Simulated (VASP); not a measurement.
# K2NaAsF6 (I4/m) in VASP: a series of runs

The runs below take K2NaAsF6 through single point, with PBEsol.

Program: VASP 6.6.1. These are calculated values, not measurements. Logs are shortened: lines on timing, memory, paths and dates and some standing lists are left out, and cuts for length are marked.

## 1. The cell of the first run

The structure is tetragonal, space group I4/m (No. 87). The conventional cell has a = 6.036 Å, b = 6.036 Å, c = 8.537 Å, α = 90.00°, β = 90.00°, γ = 90.00°. Within 3.7 Å of K (site symmetry -4) lie 12 F at 2.83 to 3.23 Å and 4 Na at 3.70 Å and 4 As at 3.70 Å. Within 2.9 Å of Na (site symmetry 4/m) lie 6 F at 2.22 to 2.26 Å. Within 2.7 Å of As (site symmetry 4/m) lie 6 F at 2.04 to 2.05 Å. F (site symmetry 4) has 1 As at 2.04 Å and 1 Na at 2.22 Å within 2.7 Å. F (site symmetry m) has 1 As at 2.05 Å and 1 Na at 2.26 Å within 2.7 Å.

## 2. Single point, PBEsol

INCAR reads:

```
SYSTEM = K2NaAsF6
PREC     = Accurate       ! precision mode
ENCUT    = 520            ! plane-wave cutoff, eV
EDIFF    = 1E-7           ! SCF threshold, eV
ISMEAR   = 0              ! smearing method
SIGMA    = 0.05           ! smearing width, eV
LREAL    = .False.        ! projectors in reciprocal space
LASPH    = .True.         ! aspherical terms in the spheres
NELM     = 100            ! most SCF steps
ALGO     = Normal         ! electronic algorithm
ISIF     = 2              ! what is computed and relaxed
LWAVE    = .False.        ! write WAVECAR
LCHARG   = .False.        ! write CHGCAR
GGA      = PS             ! functional
NBANDS   = 47             ! bands
```

KPOINTS reads:

```
regular mesh
0
Gamma
  6 6 6
  0 0 0
```

POSCAR reads:

```
K2NaAsF6
1.0
    0.0000000000      4.2682902665      4.2682902665
    4.2682902665      0.0000000000      4.2682902665
    4.2682902665      4.2682902665      0.0000000000
K Na As F
2 1 1 6
Direct
    0.2499999844      0.2499999844      0.2499999844
    0.7499999532      0.7499999532      0.7499999532
    0.4999999688      0.4999999688      0.4999999688
    0.0000000000      0.0000000000      0.0000000000
    0.2395537642      0.2395537642      0.7604461734
    0.2710082791      0.7289916584      0.7954674561
    0.7604462905      0.7604462905      0.2395536470
    0.2045325987      0.7954673389      0.2710083963
    0.7954673389      0.2045325987      0.7289917756
    0.7289916584      0.2710082791      0.2045327158
```

Potentials or basis: VASP PAW PBE potentials, release 64 (K_sv, Na_pv, As, F).

Run with:

```console
cat potpaw_PBE.64/K_sv/POTCAR potpaw_PBE.64/Na_pv/POTCAR potpaw_PBE.64/As/POTCAR potpaw_PBE.64/F/POTCAR > POTCAR
mpirun -np 1 vasp_std > vasp.out
```

OUTCAR:

```text
SYSTEM = K2NaAsF6
   PREC = Accurate
   ENCUT = 520
   EDIFF = 1E-7
   ISMEAR = 0
   LREAL = .False.
   LASPH = .True.
   NELM = 100
   ISIF = 2
   GGA = PS

 ion  position               nearest neighbor table
   1  0.250  0.250  0.250-   6 2.83   8 2.83  10 2.83   9 2.83
   2  0.750  0.750  0.750-   6 2.83   8 2.83  10 2.83   9 2.83
   3  0.500  0.500  0.500-   5 2.22   7 2.22  10 2.26   8 2.26   9 2.26   6 2.26
   4  0.000  0.000  0.000-   7 2.04   5 2.04   9 2.05   6 2.05  10 2.05   8 2.05
   5  0.240  0.240  0.760-   4 2.04   3 2.22
   6  0.271  0.729  0.795-   4 2.05   3 2.26   2 2.83   1 2.83
   7  0.760  0.760  0.240-   4 2.04   3 2.22
   8  0.205  0.795  0.271-   4 2.05   3 2.26   2 2.83   1 2.83
   9  0.795  0.205  0.729-   4 2.05   3 2.26   1 2.83   2 2.83
  10  0.729  0.271  0.205-   4 2.05   3 2.26   1 2.83   2 2.83

  LATTYP: Found a face centered cubic cell.
 ALAT       =     8.5365805330

  Lattice vectors:

 A1 = (   0.0000000000,   4.2682902665,   4.2682902665)
 A2 = (   4.2682902665,   0.0000000000,   4.2682902665)
 A3 = (   4.2682902665,   4.2682902665,   0.0000000000)

Analysis of symmetry for initial positions (statically):
=====================================================================
 Subroutine PRICEL returns:
 Original cell was already a primitive cell.

 Routine SETGRP: Setting up the symmetry group for a
 face centered cubic supercell.

 Subroutine GETGRP returns: Found  8 space group operations
 (whereof  8 operations were pure point group operations)
 out of a pool of 48 trial point group operations.

The static configuration has the point symmetry C_4h.

Analysis of symmetry for dynamics (positions and initial velocities):
=====================================================================
 Subroutine PRICEL returns:
 Original cell was already a primitive cell.

 Routine SETGRP: Setting up the symmetry group for a
 face centered cubic supercell.

 Subroutine GETGRP returns: Found  8 space group operations
 (whereof  8 operations were pure point group operations)
 out of a pool of 48 trial point group operations.

The dynamic configuration has the point symmetry C_4h.

 Subroutine INISYM returns: Found  8 space group operations
 (whereof  8 operations are pure point group operations),
 and found     1 'primitive' translations

[... 118 lines left out ...]
   POTIM  = 0.5000    time-step for ionic-motion
   TEBEG  =    0.0;   TEEND  =   0.0 temperature during run
   PSTRESS=    0.0 pullay stress
   NELECT =      72.0000    total number of electrons
   NUPDOWN=      -1.0000    fix difference up-down
   EMIN   =  10.00;   EMAX   =-10.00  energy-range for DOS
   EFERMI =   0.00;   METHOD = LEGACY
   ISMEAR =     0;   SIGMA  =   0.05  broadening in eV -4-tet -1-fermi 0-gaus
   EFERMI_NEDOS =   21; number of points for ismear=-14 and -15
   IALGO  =     38    algorithm
   IMIX   =      4    mixing-type and parameters
     AMIX     =   0.40;   BMIX     =  1.00
     AMIX_MAG =   1.60;   BMIX_MAG =  1.00
  volume/ion in A,a.u.               =      15.55       104.95
  Fermi-wavevector in a.u.,A,eV,Ry     =   1.266451  2.393245 21.822358  1.603898
  Thomas-Fermi vector in A             =   2.399651
   LORBIT       =      0    0 simple, 1 ext, 2 COOP (PROOUT), +10 PAW based schemes
   GGA     = PS    functional components
   LHFCALC =     F    Hartree Fock is set to
   AEXX    =    0.0000 exact exchange contribution
   IVDW    =     0    specifies the selected vdW correction
   LEPSILON=     F    determine dielectric tensor
   LRPA    =     F    only Hartree local field effects (RPA)
 non-spin polarized calculation
 Gauss-broadening in eV      SIGMA  =   0.05
  energy-cutoff  :      520.00
  volume of cell :      155.52
 maximum number of plane-waves:      4279
 NGX is ok and might be reduce to    48
   NGX = 23   NGY = 23   NGZ = 23

 number of electron      71.9999996 magnetization

 Free energy of the ion-electron system (eV)
  ---------------------------------------------------
  ext. energy  EPLUGINS =         0.00000000
  ---------------------------------------------------
  free energy    TOTEN  =       -45.84114281 eV

  energy without entropy =      -45.84114281  energy(sigma->0) =      -45.84114281

 E-fermi :   0.2485     XC(G=0):  -9.0724

 val. band max:       -0.0476417647   @ k =  -0.3333   0.5000   0.1667
 cond. band min:       4.4360365426   @ k =   0.5000   0.0000   0.0000
 fundamental gap:      4.4836783073
 Fermi energy:         0.2484820512

 k-point     1 :       0.0000    0.0000    0.0000
  band No.  band energies     occupation
      1     -28.2284      2.00000
      2     -28.2050      2.00000
      3     -22.3757      2.00000
      4     -22.0219      2.00000
      5     -21.9733      2.00000
      6     -21.9733      2.00000
[... 1189 lines left out ...]
     46       9.3720      0.00000
     47       9.5432      0.00000

 [... further k-points ...]

------------------------ aborting loop because EDIFF is reached ----------------------------------------

  FORCE on cell =-STRESS in cart. coord.  units (eV):
  Direction    XX          YY          ZZ          XY          YZ          ZX
  --------------------------------------------------------------------------------------
  -------------------------------------------------------------------------------------
  Total       -0.3916001     -0.3916001      0.0411123     -0.0000000      0.0000000      0.0000000
  in kB       -4.0342383     -4.0342383      0.4235361     -0.0000000      0.0000000      0.0000000
  external PRESSURE =      -2.5483135 kB  Pullay stress =       0.0000000 kB

 VOLUME and BASIS-vectors are now :
 -----------------------------------------------------------------------------
  energy-cutoff  :      520.00
  volume of cell :      155.52
      direct lattice vectors                 reciprocal lattice vectors
     0.000000000  4.268290267  4.268290267    -0.117142923  0.117142923  0.117142923
     4.268290267  0.000000000  4.268290267     0.117142923 -0.117142923  0.117142923
     4.268290267  4.268290267  0.000000000     0.117142923  0.117142923 -0.117142923

 POSITION                                       TOTAL-FORCE (eV/Angst)
 -----------------------------------------------------------------------------------
      2.13415      2.13415      2.13415         0.000000     -0.000000     -0.000000
      6.40244      6.40244      6.40244         0.000000     -0.000000      0.000000
      4.26829      4.26829      4.26829         0.000000     -0.000000     -0.000000
      0.00000      0.00000      0.00000         0.000000     -0.000000     -0.000000
      4.26829      4.26829      2.04497         0.000000     -0.000000     -0.013534
      6.50683      4.55203      4.26829        -0.017224      0.061037     -0.000000
      4.26829      4.26829      6.49161         0.000000     -0.000000      0.013534
      4.55203      2.02975      4.26829         0.061037      0.017224     -0.000000
      3.98455      6.50683      4.26829        -0.061037     -0.017224     -0.000000
      2.02975      3.98455      4.26829         0.017224     -0.061037     -0.000000
 -----------------------------------------------------------------------------------
    total drift:                               -0.000306     -0.000306      0.001603

  FREE ENERGIE OF THE ION-ELECTRON SYSTEM (eV)
  ---------------------------------------------------
  free  energy   TOTEN  =       -45.8411428143 eV

  energy  without entropy=      -45.8411428143  energy(sigma->0) =      -45.84114281
```

Wall time 3.5 min (1 thread of Intel Xeon Platinum 8559C (Emerald Rapids), shared host); peak memory 0.46 GiB.

Results:

- Free energy: -45.8411 eV
- Pressure: -0.3 GPa
- Largest force: 0.063 eV/Å
- Band gap on the k mesh: 4.48 eV (least direct gap 4.58 eV)

Forces in eV/Å, atoms in the order of the input:
```
K    0.000  0.000  0.000
K    0.000  0.000  0.000
Na   0.000  0.000  0.000
As   0.000  0.000  0.000
F    0.000  0.000 -0.014
F   -0.017  0.061  0.000
F    0.000  0.000  0.014
F    0.061  0.017  0.000
F   -0.061 -0.017  0.000
F    0.017 -0.061  0.000
```

Stress tensor (GPa, compression positive):
```
-0.40  0.00  0.00
 0.00 -0.40  0.00
 0.00  0.00  0.04
```

Caveat: the PAW data sets were made with another functional, which shifts forces and pressure a little. A k mesh can miss the band edges.

## 3. Single point, PBEsol

INCAR reads:

```
PREC = Accurate ; ENCUT = 520
EDIFF = 1E-6 ; ISMEAR = 0
SIGMA = 0.05 ; LREAL = False
LASPH = True ; NELM = 100
ALGO = Normal ; ISIF = 2
LWAVE = False ; LCHARG = False
GGA = PS ; NBANDS = 47
```

KPOINTS reads:

```
Automatic mesh
0
Gamma
  6 6 6
```

POSCAR reads:

```
K2NaAsF6
1.0
    0.0000000000      4.2682902665      4.2682902665
    4.2682902665      0.0000000000      4.2682902665
    4.2682902665      4.2682902665      0.0000000000
K Na As F
2 1 1 6
Direct
    0.2499999844      0.2499999844      0.2499999844
    0.7499999532      0.7499999532      0.7499999532
    0.4999999688      0.4999999688      0.4999999688
    0.0000000000      0.0000000000      0.0000000000
    0.2397980072      0.2397980072      0.7602019304
    0.2554247560      0.7445751815      0.7778559547
    0.7602020475      0.7602020475      0.2397978900
    0.2221441000      0.7778558375      0.2554248732
    0.7778558375      0.2221441000      0.7445752987
    0.7445752987      0.2554246389      0.2221441000
```

Potentials or basis: VASP PAW PBE potentials, release 64 (K_sv, Na_pv, As, F).

Run with:

```console
cat potpaw_PBE.64/K_sv/POTCAR potpaw_PBE.64/Na_pv/POTCAR potpaw_PBE.64/As/POTCAR potpaw_PBE.64/F/POTCAR > POTCAR
mpirun -np 1 vasp_std > vasp.out
```

Wall time 3 min (1 thread of Intel Xeon Platinum 8559C (Emerald Rapids), shared host); peak memory 0.46 GiB.

The run converged. Its results:

```
Free energy            : -45.8072 eV
Pressure               : -0.1 GPa
Largest force          : 0.057 eV/Å
Band gap on the k mesh : 4.47 eV (least direct gap 4.56 eV)
```

Forces in eV/Å, atoms in the order of the input:
```
K    0.000  0.000  0.000
K    0.000  0.000  0.000
Na   0.000  0.000  0.000
As   0.000  0.000  0.000
F    0.000  0.000 -0.026
F   -0.026  0.051  0.000
F    0.000  0.000  0.026
F    0.051  0.026  0.000
F   -0.051 -0.026  0.000
F    0.026 -0.051  0.000
```

Levels at points of the mesh, in eV from the valence-band top:
| k point | band 32 | band 33 | band 34 | band 35 | band 36 | band 37 | band 38 | band 39 | band 40 | band 41 |
| --- | --- | --- | --- | --- | --- | --- | --- | --- | --- | --- |
| (0.00, 0.00, 0.00) | -2.86 | -2.52 | -2.49 | -2.49 | -0.75 | 4.87 | 4.90 | 4.90 | 5.21 | 7.32 |
| (0.50, 0.00, 0.00) | -2.82 | -2.73 | -2.69 | -2.66 | -0.09 | 4.47 | 5.37 | 5.39 | 7.05 | 7.85 |
| (0.50, 0.50, 0.00) | -2.96 | -2.96 | -2.96 | -2.52 | -0.02 | 5.16 | 5.31 | 5.31 | 7.49 | 7.63 |
| (0.00, 0.50, 0.50) | -2.96 | -2.96 | -2.94 | -2.50 | -0.03 | 5.17 | 5.27 | 5.30 | 7.54 | 7.62 |

Caveat: the PAW data sets were made with another functional, which shifts forces and pressure a little. A k mesh can miss the band edges.

## 4. Single point, PBEsol

INCAR reads:

```
PREC = Accurate
ENCUT = 520
EDIFF = 1E-7
ISMEAR = 0
SIGMA = 0.05
LREAL = False
LASPH = True
NELM = 100
ALGO = Normal
ISIF = 2
LWAVE = False
LCHARG = False
GGA = PS
NBANDS = 47
```

KPOINTS is that of step 3.

Edit POSCAR of step 3 so:

```diff
@@ -13,6 +13,6 @@
     0.2397980072      0.2397980072      0.7602019304
-    0.2554247560      0.7445751815      0.7778559547
+    0.2221439829      0.7778559547      0.7445751815
     0.7602020475      0.7602020475      0.2397978900
-    0.2221441000      0.7778558375      0.2554248732
-    0.7778558375      0.2221441000      0.7445752987
-    0.7445752987      0.2554246389      0.2221441000
+    0.2554247560      0.7445751815      0.2221439829
+    0.7445751815      0.2554247560      0.7778559547
+    0.7778559547      0.2221439829      0.2554247560
```

Run with:

```console
cat potpaw_PBE.64/K_sv/POTCAR potpaw_PBE.64/Na_pv/POTCAR potpaw_PBE.64/As/POTCAR potpaw_PBE.64/F/POTCAR > POTCAR
mpirun -np 1 vasp_std > vasp.out
```

Wall time 3.3 min (1 thread of Intel Xeon Platinum 8559C (Emerald Rapids), shared host); peak memory 0.46 GiB.

The run converged. Its results:

| Property | Result |
| --- | --- |
| Free energy | -45.8072 eV |
| Pressure | -0.1 GPa |
| Largest force | 0.057 eV/Å |
| Band gap on the k mesh | 4.47 eV (least direct gap 4.56 eV) |

Forces in eV/Å, atoms in the order of the input:
```
K    0.000  0.000  0.000
K    0.000  0.000  0.000
Na   0.000  0.000  0.000
As   0.000  0.000  0.000
F    0.000  0.000 -0.026
F   -0.026 -0.051  0.000
F    0.000  0.000  0.026
F   -0.051  0.026  0.000
F    0.051 -0.026  0.000
F    0.026  0.051  0.000
```

Levels at points of the mesh, in eV from the valence-band top:
```
           k point  band 33  band 34  band 35  band 36  band 37  band 38  band 39  band 40
(0.00, 0.00, 0.00)    -2.52    -2.49    -2.49    -0.75     4.87     4.90     4.90     5.21
(0.50, 0.00, 0.00)    -2.73    -2.69    -2.65    -0.09     4.47     5.37     5.39     7.05
(0.50, 0.50, 0.00)    -2.96    -2.96    -2.52    -0.02     5.16     5.31     5.31     7.49
(0.00, 0.50, 0.50)    -2.96    -2.94    -2.50    -0.03     5.17     5.27     5.30     7.54
```

Caveat: the PAW data sets were made with another functional, which shifts forces and pressure a little. A k mesh can miss the band edges.

[end of part 1 of 2]
